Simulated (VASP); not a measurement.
# NaH (Fm-3m) in VASP: a series of runs

NaH is run at these levels: PBEsol; tasks: single point, relaxation of cell and atoms.

Program: VASP 6.6.1. These are calculated values, not measurements. Logs are shortened: lines on timing, memory, paths and dates and some standing lists are left out, and cuts for length are marked.

## (1) The cell of the first run

Symmetry: Fm-3m, No. 225, cubic system. The conventional cell has a = 4.790 Å, b = 4.790 Å, c = 4.790 Å, α = 90.00°, β = 90.00°, γ = 90.00°. Within 3.2 Å of Na (site symmetry m-3m) lie 6 H at 2.39 Å. Within 3.2 Å of H (site symmetry m-3m) lie 6 Na at 2.39 Å.

## (2) Single point, PBEsol

File INCAR:

```
PREC = Accurate
ENCUT = 520
EDIFF = 1E-6
ISMEAR = -1
SIGMA = 0.01
LREAL = F
LASPH = T
NELM = 60
ALGO = Normal
ISIF = 2
LWAVE = F
LCHARG = F
GGA = PS
NBANDS = 11
```

File KPOINTS:

```
Automatic mesh
0
Gamma
  10 10 10
```

File POSCAR:

```
NaH
1.0
    0.0000000000      2.3947934584      2.3947934584
    2.3947934584      0.0000000000      2.3947934584
    2.3947934584      2.3947934584      0.0000000000
Na H
1 1
Direct
    0.0000000000      0.0000000000      0.0000000000
    0.5000000000      0.5000000000      0.5000000000
```

Potentials or basis: VASP PAW PBE potentials, release 64 (Na_pv, H).

Run with:

```sh
$ cat potpaw_PBE.64/Na_pv/POTCAR potpaw_PBE.64/H/POTCAR > POTCAR
$ mpirun -np 1 vasp_std > vasp.out
```

OUTCAR:

```text
PREC = Accurate
   ENCUT = 520
   EDIFF = 1E-6
   ISMEAR = -1
   LREAL = F
   LASPH = T
   NELM = 60
   ISIF = 2
   GGA = PS

 ion  position               nearest neighbor table
   1  0.000  0.000  0.000-
   2  0.500  0.500  0.500-

  LATTYP: Found a face centered cubic cell.
 ALAT       =     4.7895869168

  Lattice vectors:

 A1 = (   0.0000000000,   2.3947934584,   2.3947934584)
 A2 = (   2.3947934584,   0.0000000000,   2.3947934584)
 A3 = (   2.3947934584,   2.3947934584,   0.0000000000)

Analysis of symmetry for initial positions (statically):
=====================================================================
 Subroutine PRICEL returns:
 Original cell was already a primitive cell.

 Routine SETGRP: Setting up the symmetry group for a
 face centered cubic supercell.

 Subroutine GETGRP returns: Found 48 space group operations
 (whereof 48 operations were pure point group operations)
 out of a pool of 48 trial point group operations.

The static configuration has the point symmetry O_h .

Analysis of symmetry for dynamics (positions and initial velocities):
=====================================================================
 Subroutine PRICEL returns:
 Original cell was already a primitive cell.

 Routine SETGRP: Setting up the symmetry group for a
 face centered cubic supercell.

 Subroutine GETGRP returns: Found 48 space group operations
 (whereof 48 operations were pure point group operations)
 out of a pool of 48 trial point group operations.

The dynamic configuration has the point symmetry O_h .

 Subroutine INISYM returns: Found 48 space group operations
 (whereof 48 operations are pure point group operations),
 and found     1 'primitive' translations

----------------------------------------------------------------------------------------

                                     Primitive cell

  volume of cell :      27.4685

  direct lattice vectors                    reciprocal lattice vectors
     0.000000000  2.394793458  2.394793458    -0.208786273  0.208786273  0.208786273
     2.394793458  0.000000000  2.394793458     0.208786273 -0.208786273  0.208786273
     2.394793458  2.394793458  0.000000000     0.208786273  0.208786273 -0.208786273

  length of vectors
     3.386749388  3.386749388  3.386749388     0.361628432  0.361628432  0.361628432

  position of ions in fractional coordinates (direct lattice)
     0.000000000  0.000000000  0.000000000
     0.500000000  0.500000000  0.500000000

  ion indices of the primitive-cell ions
   primitive index   ion index
                 1           1
                 2           2

----------------------------------------------------------------------------------------

 KPOINTS: Automatic mesh

Automatic generation of k-mesh.
 Grid dimensions read from file:
 generate k-points for:   10   10   10

 Generating k-lattice:

  Cartesian coordinates                     Fractional coordinates (reciprocal lattice)
    -0.020878627  0.020878627  0.020878627     0.100000000  0.000000000  0.000000000
     0.020878627 -0.020878627  0.020878627     0.000000000  0.100000000  0.000000000
     0.020878627  0.020878627 -0.020878627     0.000000000  0.000000000  0.100000000

  Length of vectors
     0.036162843  0.036162843  0.036162843

  Shift w.r.t. Gamma in fractional coordinates (k-lattice)
     0.000000000  0.000000000  0.000000000

 Subroutine IBZKPT returns following result:
 ===========================================

 Found     47 irreducible k-points:

 Following reciprocal coordinates:
            Coordinates               Weight
  0.000000  0.000000  0.000000      1.000000
  0.100000  0.000000  0.000000      8.000000
  0.200000  0.000000  0.000000      8.000000
  0.300000  0.000000  0.000000      8.000000
  0.400000  0.000000  0.000000      8.000000
  0.500000  0.000000  0.000000      4.000000
[... 16 lines left out ...]
  0.300000  0.300000  0.000000      6.000000
  0.400000  0.300000  0.000000     24.000000
 [... further k-points ...]
   k-points           NKPTS =     47   k-points in BZ     NKDIM =     47   number of bands    NBANDS=     11
   number of dos      NEDOS =    301   number of ions     NIONS =      2
   total plane-waves  NPLWV =  21952
   dimension x,y,z NGX =    28 NGY =   28 NGZ =   28
   dimension x,y,z NGXF=    56 NGYF=   56 NGZF=   56
   ions per type =               1   1
   NGX,Y,Z   is equivalent  to a cutoff of  13.74, 13.74, 13.74 a.u.
   NGXF,Y,Z  is equivalent  to a cutoff of  27.49, 27.49, 27.49 a.u.
 SYSTEM =  unknown system
   PREC   = accura    normal or accurate (medium, high low for compatibility)
   ISTART =      0    job   : 0-new  1-cont  2-samecut
   ICHARG =      2    charge: 1-file 2-atom 10-const
   ISPIN  =      1    spin polarized calculation?
   LNONCOLLINEAR =      F non collinear calculations
   LSORBIT =      F    spin-orbit coupling
   LASPH  =      T    aspherical Exc in radial PAW
   ENCUT  =  520.0 eV  38.22 Ry    6.18 a.u.   6.30  6.30  6.30*2*pi/ulx,y,z
   NELM   =     60;   NELMIN=  2; NELMDL= -5     # of ELM steps
   EDIFF  = 0.1E-05   stopping-criterion for ELM
   LREAL  =      F    real-space projection
   EDIFFG = 0.1E-04   stopping-criterion for IOM
   NSW    =      0    number of steps for IOM
   IBRION =     -1    ionic relax: 0-MD 1-quasi-New 2-CG
   NFREE  =      0    steps in history (QN), initial steepest desc. (CG)
   ISIF   =      2    stress and relaxation
   ISYM   =      2    0-nonsym 1-usesym 2-fastsym
   POTIM  = 0.5000    time-step for ionic-motion
   TEBEG  =    0.0;   TEEND  =   0.0 temperature during run
   PSTRESS=    0.0 pullay stress
   NELECT =       8.0000    total number of electrons
   NUPDOWN=      -1.0000    fix difference up-down
   EMIN   =  10.00;   EMAX   =-10.00  energy-range for DOS
   EFERMI =   0.00;   METHOD = LEGACY
   ISMEAR =    -1;   SIGMA  =   0.01  broadening in eV -4-tet -1-fermi 0-gaus
   EFERMI_NEDOS =   21; number of points for ismear=-14 and -15
   IALGO  =     38    algorithm
   IMIX   =      4    mixing-type and parameters
     AMIX     =   0.40;   BMIX     =  1.00
     AMIX_MAG =   1.60;   BMIX_MAG =  1.00
  volume/ion in A,a.u.               =      13.73        92.68
  Fermi-wavevector in a.u.,A,eV,Ry     =   1.085159  2.050653 16.021817  1.177570
  Thomas-Fermi vector in A             =   2.221266
   LORBIT       =      0    0 simple, 1 ext, 2 COOP (PROOUT), +10 PAW based schemes
   GGA     = PS    functional components
   LHFCALC =     F    Hartree Fock is set to
   AEXX    =    0.0000 exact exchange contribution
   IVDW    =     0    specifies the selected vdW correction
   LEPSILON=     F    determine dielectric tensor
   LRPA    =     F    only Hartree local field effects (RPA)
 non-spin polarized calculation
  energy-cutoff  :      520.00
  volume of cell :       27.47
 maximum number of plane-waves:       754
 NGX is ok and might be reduce to    28
   NGX = 13   NGY = 13   NGZ = 13

 number of electron       7.9999992 magnetization

 Free energy of the ion-electron system (eV)
  ---------------------------------------------------
  ext. energy  EPLUGINS =         0.00000000
  ---------------------------------------------------
  free energy    TOTEN  =        -5.08588078 eV

  energy without entropy =       -5.08588078  energy(sigma->0) =       -5.08588078

 E-fermi :  -0.8179     XC(G=0):  -7.9819

 val. band max:       -1.0264371755   @ k =  -0.3000   0.5000   0.2000
 cond. band min:       2.5984501003   @ k =   0.5000   0.0000   0.0000
 fundamental gap:      3.6248872758
 Fermi energy:        -0.8179099165

 k-point     1 :       0.0000    0.0000    0.0000
  band No.  band energies     occupation
      1     -22.9614      2.00000
      2     -22.9614      2.00000
      3     -22.9614      2.00000
      4      -4.8089      2.00000
      5       9.6435      0.00000
      6      14.5881      0.00000
      7      14.5881      0.00000
      8      14.5881      0.00000
      9      15.6025      0.00000
     10      15.6025      0.00000
     11      15.6025      0.00000

 k-point     2 :       0.1000    0.0000    0.0000
  band No.  band energies     occupation
      1     -22.9717      2.00000
      2     -22.9626      2.00000
      3     -22.9626      2.00000
      4      -4.6304      2.00000
      5       9.0380      0.00000
      6      12.4468      0.00000
      7      14.0028      0.00000
      8      14.0028      0.00000
      9      16.3162      0.00000
     10      16.3162      0.00000
     11      16.4175      0.00000

 k-point     3 :       0.2000    0.0000    0.0000
  band No.  band energies     occupation
      1     -22.9984      2.00000
      2     -22.9657      2.00000
      3     -22.9657      2.00000
      4      -4.1114      2.00000
      5       7.2961      0.00000
      6      10.9510      0.00000
      7      13.3017      0.00000
      8      13.3017      0.00000
      9      16.7605      0.00000
     10      16.7605      0.00000
     11      17.4448      0.00000

 k-point     4 :       0.3000    0.0000    0.0000
  band No.  band energies     occupation
      1     -23.0311      2.00000
      2     -22.9696      2.00000
      3     -22.9696      2.00000
      4      -3.3127      2.00000
      5       5.1737      0.00000
      6      10.2458      0.00000
      7      12.7910      0.00000
      8      12.7910      0.00000
      9      16.1813      0.00000
     10      16.1813      0.00000
     11      18.1817      0.00000
[... 239 lines left out ...]
 k-point    22 :      -0.2000    0.2000    0.0000
  band No.  band energies     occupation
      1     -23.0257      2.00000
      2     -22.9887      2.00000
      3     -22.9690      2.00000
      4      -3.0635      2.00000
      5       5.7124      0.00000
      6       7.5767      0.00000
      7      13.0530      0.00000
      8      13.0531      0.00000
      9      16.6621      0.00000
     10      17.5013      0.00000
     11      17.8016      0.00000

 k-point    23 :       0.3000    0.3000    0.0000
  band No.  band energies     occupation
      1     -23.0258      2.00000
      2     -22.9847      2.00000
      3     -22.9847      2.00000
      4      -2.8776      2.00000
      5       5.6601      0.00000
      6       9.9001      0.00000
      7      10.4833      0.00000
      8      10.4833      0.00000
      9      12.9044      0.00000
     10      19.8677      0.00000
     11      22.1309      0.00000

 k-point    24 :       0.4000    0.3000    0.0000
  band No.  band energies     occupation
      1     -23.0390      2.00000
      2     -22.9918      2.00000
      3     -22.9886      2.00000
      4      -2.2308      2.00000
      5       4.7855      0.00000
      6       8.1421      0.00000
      7      10.2120      0.00000
      8      11.0133      0.00000
      9      13.0172      0.00000
     10      20.2438      0.00000
     11      21.6629      0.00000

 [... further k-points ...]

------------------------ aborting loop because EDIFF is reached ----------------------------------------

  FORCE on cell =-STRESS in cart. coord.  units (eV):
  Direction    XX          YY          ZZ          XY          YZ          ZX
  --------------------------------------------------------------------------------------
  -------------------------------------------------------------------------------------
  Total        0.0016179      0.0016179      0.0016179     -0.0000000     -0.0000000      0.0000000
  in kB        0.0943658      0.0943658      0.0943658     -0.0000000     -0.0000000      0.0000000
  external PRESSURE =       0.0943658 kB  Pullay stress =       0.0000000 kB

 VOLUME and BASIS-vectors are now :
 -----------------------------------------------------------------------------
  energy-cutoff  :      520.00
  volume of cell :       27.47
      direct lattice vectors                 reciprocal lattice vectors
     0.000000000  2.394793458  2.394793458    -0.208786273  0.208786273  0.208786273
     2.394793458  0.000000000  2.394793458     0.208786273 -0.208786273  0.208786273
     2.394793458  2.394793458  0.000000000     0.208786273  0.208786273 -0.208786273

 POSITION                                       TOTAL-FORCE (eV/Angst)
 -----------------------------------------------------------------------------------
      0.00000      0.00000      0.00000         0.000000      0.000000     -0.000000
      2.39479      2.39479      2.39479        -0.000000     -0.000000      0.000000
 -----------------------------------------------------------------------------------
    total drift:                               -0.000000     -0.000000     -0.000000

  FREE ENERGIE OF THE ION-ELECTRON SYSTEM (eV)
  ---------------------------------------------------
  free  energy   TOTEN  =        -5.0858807805 eV

  energy  without entropy=       -5.0858807805  energy(sigma->0) =       -5.08588078
```

Run time: 24 s. Hardware: 1 thread of Intel Xeon 8259CL, shared host; peak memory 0.15 GiB.

What came out:

* Free energy: -5.0859 eV
* Pressure: 0.0 GPa
* Band gap on the k mesh: 3.62 eV (least direct gap 4.52 eV)

Levels at points of the mesh, in eV from the valence-band top:
```csv
k point,band 2,band 3,band 4,band 5,band 6,band 7
"(0.00, 0.00, 0.00)",-21.94,-21.94,-3.78,10.67,15.61,15.61
"(0.50, 0.00, 0.00)",-21.95,-21.95,-0.89,3.62,10.83,13.41
"(0.50, 0.50, 0.00)",-21.97,-21.97,-0.17,4.48,9.89,10.68
```

Caveat: the PAW data sets were made with another functional, which shifts forces and pressure a little. A k mesh can miss the band edges.

## (3) Relaxation of cell and atoms, PBEsol

This run uses another cell than the first one, of 13.59 Å³/atom.

File INCAR:

```
SYSTEM = NaH
PREC = Accurate
ENCUT = 600
EDIFF = 1E-6
ISMEAR = -1
SIGMA = 0.01
LREAL = .False.
LASPH = .True.
NELM = 60
ALGO = Normal
ISIF = 3
LWAVE = .False.
LCHARG = .False.
GGA = PS
IBRION = 2
NSW = 80
EDIFFG = -0.01
```

File KPOINTS:

```
Automatic mesh
0
Gamma
  10 10 10
  0 0 0
```

File POSCAR:

```
NaH
1.0
    0.0000000000      2.3864217000      2.3864217000
    2.3864217000      0.0000000000      2.3864217000
    2.3864217000      2.3864217000      0.0000000000
Na H
1 1
Direct
    0.0000000000      0.0000000000      0.0000000000
    0.5000000000      0.5000000000      0.5000000000
```

Potentials or basis: VASP PAW PBE potentials, release 64 (Na_pv, H).

Run with:

```sh
$ cat potpaw_PBE.64/Na_pv/POTCAR potpaw_PBE.64/H/POTCAR > POTCAR
$ mpirun -np 1 vasp_std > vasp.out
```

Wall time 40 s (1 thread of Intel Xeon 8259CL, shared host); peak memory 0.16 GiB.

The run converged. Its results:

```yaml
Free_energy: -5.0861 eV
Relaxed_volume: 13.71 Å³/atom
Relaxed_cell: a = 3.385 Å, b = 3.385 Å, c = 3.385 Å, α = 60.00°, β = 60.00°, γ = 60.00°
Space_group_after_relaxing_to_0.1_Å: Fm-3m (No. 225)
Energy_gained_by_relaxing: 0.2 meV/atom
Ionic_steps: 4
Pressure_after_relaxing: 0.1 GPa
Band_gap_on_the_k_mesh: 3.63 eV (least direct gap 4.52 eV)
```

The path:
```csv
step,energy change (eV),largest force (eV/Å),pressure (GPa),volume (Å³)
1,0.0000,0.0000,0.30,27.18
2,-0.0002,0.0000,0.18,27.28
3,-0.0002,0.0000,0.14,27.33
4,-0.0003,0.0000,0.05,27.42
```

Final structure:
```
Na H
1.0
     0.00000    2.39344    2.39344
     2.39344    0.00000    2.39344
     2.39344    2.39344    0.00000
Na H
1 1
Direct
  0.00000 0.00000 0.00000
  0.50000 0.50000 0.50000
```

Levels at points of the mesh, in eV from the valence-band top:
```
           k point  band 2  band 3  band 4  band 5  band 6  band 7
(0.00, 0.00, 0.00)  -21.93  -21.93   -3.79   10.68   15.63   15.63
(0.50, 0.00, 0.00)  -21.94  -21.94   -0.89    3.63   10.84   13.42
(0.50, 0.50, 0.00)  -21.97  -21.97   -0.17    4.48    9.90   10.69
```

Caveat: the PAW data sets were made with another functional, which shifts forces and pressure a little. A k mesh can miss the band edges.
